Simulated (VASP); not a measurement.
# MgBr2: NMR shieldings, part 3 of 3

What are the shielding tensors of MgBr2? The cell is of the CdI2 type, one of the forms listed for this formula. The start is a cell from a database of measured crystal structures.

VASP 6.6.1, plane waves and PAW; the level of theory is named at each step.

So far. Step 2 (Ground state): The cell has a gap of 3.95 eV on this mesh and a pressure of -2.6 GPa, which holds the misfit of the given cell and coordinates with this functional, and any error of cutoff, mesh and data sets. Spin-orbit coupling is left out, which can shift or reorder these edges. Forces of up to 0.48 eV/Å remain in these settings, with PBE data sets under LDA.

The database entry behind the starting cell has ideal inner coordinates that were not refined, so it need not match the best structure at ambient conditions.

## Step 3: Shielding tensors (continued)

Level of this step: chemical shifts by linear response (GIPAW), LDA; plane waves and PAW (Br, Mg) (VASP).

OUTCAR, selected parts (step 3):

```text
The static configuration has the point symmetry D_3d.

 Found     17 irreducible k-points:

   dimension x,y,z NGX =    24 NGY =   24 NGZ =   36
   dimension x,y,z NGXF=    48 NGYF=   48 NGZF=   72

   ENCUT  =  310.0 eV  22.78 Ry    4.77 a.u.   5.47  5.47  8.99*2*pi/ulx,y,z

   NELECT =      16.0000    total number of electrons

  Total       -1.2310951     -1.2310951     -1.7199871      0.0000000     -0.0000000     -0.0000000
  in kB      -25.0638199    -25.0638199    -35.0171543      0.0000000     -0.0000000     -0.0000000
  external PRESSURE =     -28.3815981 kB  Pullay stress =       0.0000000 kB

  energy-cutoff  :      310.00
  volume of cell :       78.70
      direct lattice vectors                 reciprocal lattice vectors
     3.810000000  0.000000000  0.000000000     0.262467192  0.151535504  0.000000000
    -1.905000000  3.299556788  0.000000000     0.000000000  0.303071007  0.000000000
     0.000000000  0.000000000  6.260000000     0.000000000  0.000000000  0.159744409

 POSITION                                       TOTAL-FORCE (eV/Angst)
 -----------------------------------------------------------------------------------
      1.90500      1.09985      4.69500        -0.000000      0.000000      0.511148
     -0.00000      2.19970      1.56500         0.000000     -0.000000     -0.511148
      0.00000      0.00000      0.00000        -0.000000      0.000000      0.000000
 -----------------------------------------------------------------------------------
    total drift:                               -0.000000      0.000000     -0.000000

 Electric field gradients after diagonalization (V/A^2)
 (convention: |V_zz| > |V_xx| > |V_yy|)
----------------------------------------------------------------------
 ion       V_xx      V_yy      V_zz     asymmetry (V_yy - V_xx)/ V_zz
----------------------------------------------------------------------
   1       4.239     4.237    -8.476       0.000
   2       4.239     4.237    -8.476       0.000
   3      -0.136    -0.135     0.271       0.000
----------------------------------------------------------------------

  ORBITAL MAGNETIC SUSCEPTIBILITY, excluding core contribution
 -------------------------------------------------------------
  Approximate magnetic susceptibility, pGv (10^-6 cm^3/mole)
     1        -52.087607          0.000000          0.000000
     2          0.000000        -51.857515          0.262275
     3          0.000000          0.135789        -59.534673
 -------------------------------------------------------------
  Approximate magnetic susceptibility, vGv (10^-6 cm^3/mole)
     1        -48.859466          0.000000          0.000000
     2          0.000000        -48.357422          0.126107
     3          0.000000          0.168756        -55.038091

  CSA tensor (J. Mason, Solid State Nucl. Magn. Reson. 2, 285 (1993))
  for chemical shielding  (including the isotropic core contribution)

  BDIR labels direction of applied magnetic field (i.e. B0)
  For BDIR==1, B0 along x-axis, etc.
  Induced field listed along cartesian directions for each BDIR
 ------------------------------------------------------------------------------------------
                 EXCLUDING G=0 CONTRIBUTION              INCLUDING G=0 CONTRIBUTION
 ------------------------------------------------------------------------------------------
  ion  BDIR            X           Y           Z                X           Y           Z
          (   iso_shield        span        skew ) (   iso_shield        span        skew )
 ------------------------------------------------------------------------------------------
    1     1    2126.3853      0.0000     -0.0000        2138.3947      0.0000     -0.0000
          2       0.0000   2126.4030     -0.0014           0.0000   2138.3716     -0.0477
          3       0.0000     -0.0132   2117.7226           0.0000     -0.0372   2131.0483
          (    2123.5036      8.6804     -0.9959 ) (    2135.9382      7.3466     -0.9938 )

    2     1    2126.3853      0.0000     -0.0000        2138.3947      0.0000     -0.0000
          2       0.0000   2126.4030     -0.0014           0.0000   2138.3716     -0.0477
          3       0.0000     -0.0132   2117.7226           0.0000     -0.0372   2131.0483
          (    2123.5036      8.6804     -0.9959 ) (    2135.9382      7.3466     -0.9938 )

    3     1     544.6366      0.0000      0.0000         556.6459      0.0000      0.0000
          2       0.0000    544.6351      0.0011           0.0000    556.6037     -0.0452
          3       0.0000     -0.0026    542.2057           0.0000     -0.0266    555.5315
          (     543.8258      2.4309     -0.9987 ) (     556.2604      1.1156     -0.9265 )
 ------------------------------------------------------------------------------------------

[... 5 parts as in an earlier step ...]

[... 1 further part left out ...]
```

The atoms bear forces, and field gradients depend strongly on their positions.

This step gave:

| Item | Value |
| --- | --- |
| free energy (TOTEN) | -10.63 eV |
| Fermi energy | 0.4083 eV |
| pressure | -2.838 GPa |
| gap on the k-mesh | 3.94 eV |
| least direct gap on the k-mesh | 3.94 eV |

Valence and core; the G = 0 term is that of a spherical sample. NMR shielding, by row:

```csv
atom,isotropic shielding (ppm),span (ppm),skew,isotropic shielding without the G = 0 term (ppm)
Br1,2136,7.347,-0.9938,2124
Br2,2136,7.347,-0.9938,2124
Mg3,556.3,1.116,-0.9265,543.8
```

Electric field gradients, by row:

```csv
atom,Vxx (V/Å²),Vyy (V/Å²),Vzz (V/Å²),asymmetry
Br1,4.239,4.237,-8.476,0
Br2,4.239,4.237,-8.476,0
Mg3,-0.136,-0.135,0.271,0
```

## Step 4: Results

| Property | Result |
| --- | --- |
| Br, isotropic shielding | 2135.9 ppm |
| Mg, isotropic shielding | 556.3 ppm |

At LDA the isotropic shieldings are Br 2135.9 ppm; Mg 556.3 ppm. The widest tensor is that of Br1, with a span (largest less smallest principal value) of 7.35 ppm. The largest field gradient is Vzz = -8.48 V/Å² at Br1. Shifts were not obtained, since a shift is the shielding of a reference compound, computed alike, less these values. The G = 0 term is the part set by the sample's shape, taken here for a sphere. Spin-orbit effects on the shifts of and near heavy atoms are left out. No finer mesh was run. The cell is of the CdI2 type, one of the forms listed for this formula. The atoms weren't relaxed and carry forces of up to 0.51 eV/Å at LDA in the first shielding run, so the numbers belong to the given coordinates, and a relaxation would change them.

What the underlying runs cost (VASP, LDA, MgBr2, 3 atoms, k-mesh 6×6×3), all on 2 MPI ranks of Intel Xeon 6975P-C (Granite Rapids), shared host:

| run | cutoff | wall time |
| --- | --- | --- |
| SCF | 400 eV | 6.6 s |
| NMR shieldings and field gradients | 310 eV | 99 s |

[Lines on the potential files, build, host, timing and source positions are cut from VASP's logs without a mark.]

[Logs are printed without paths, hosts, clocks, repeated set-up lines and the standing remarks that a program may print on its own settings, such as how far it seeks lower states.]

[Hosts, paths, dates, database ids (printed as entryN), source tags and the programs' standing remarks are cut or masked in the printed files.]
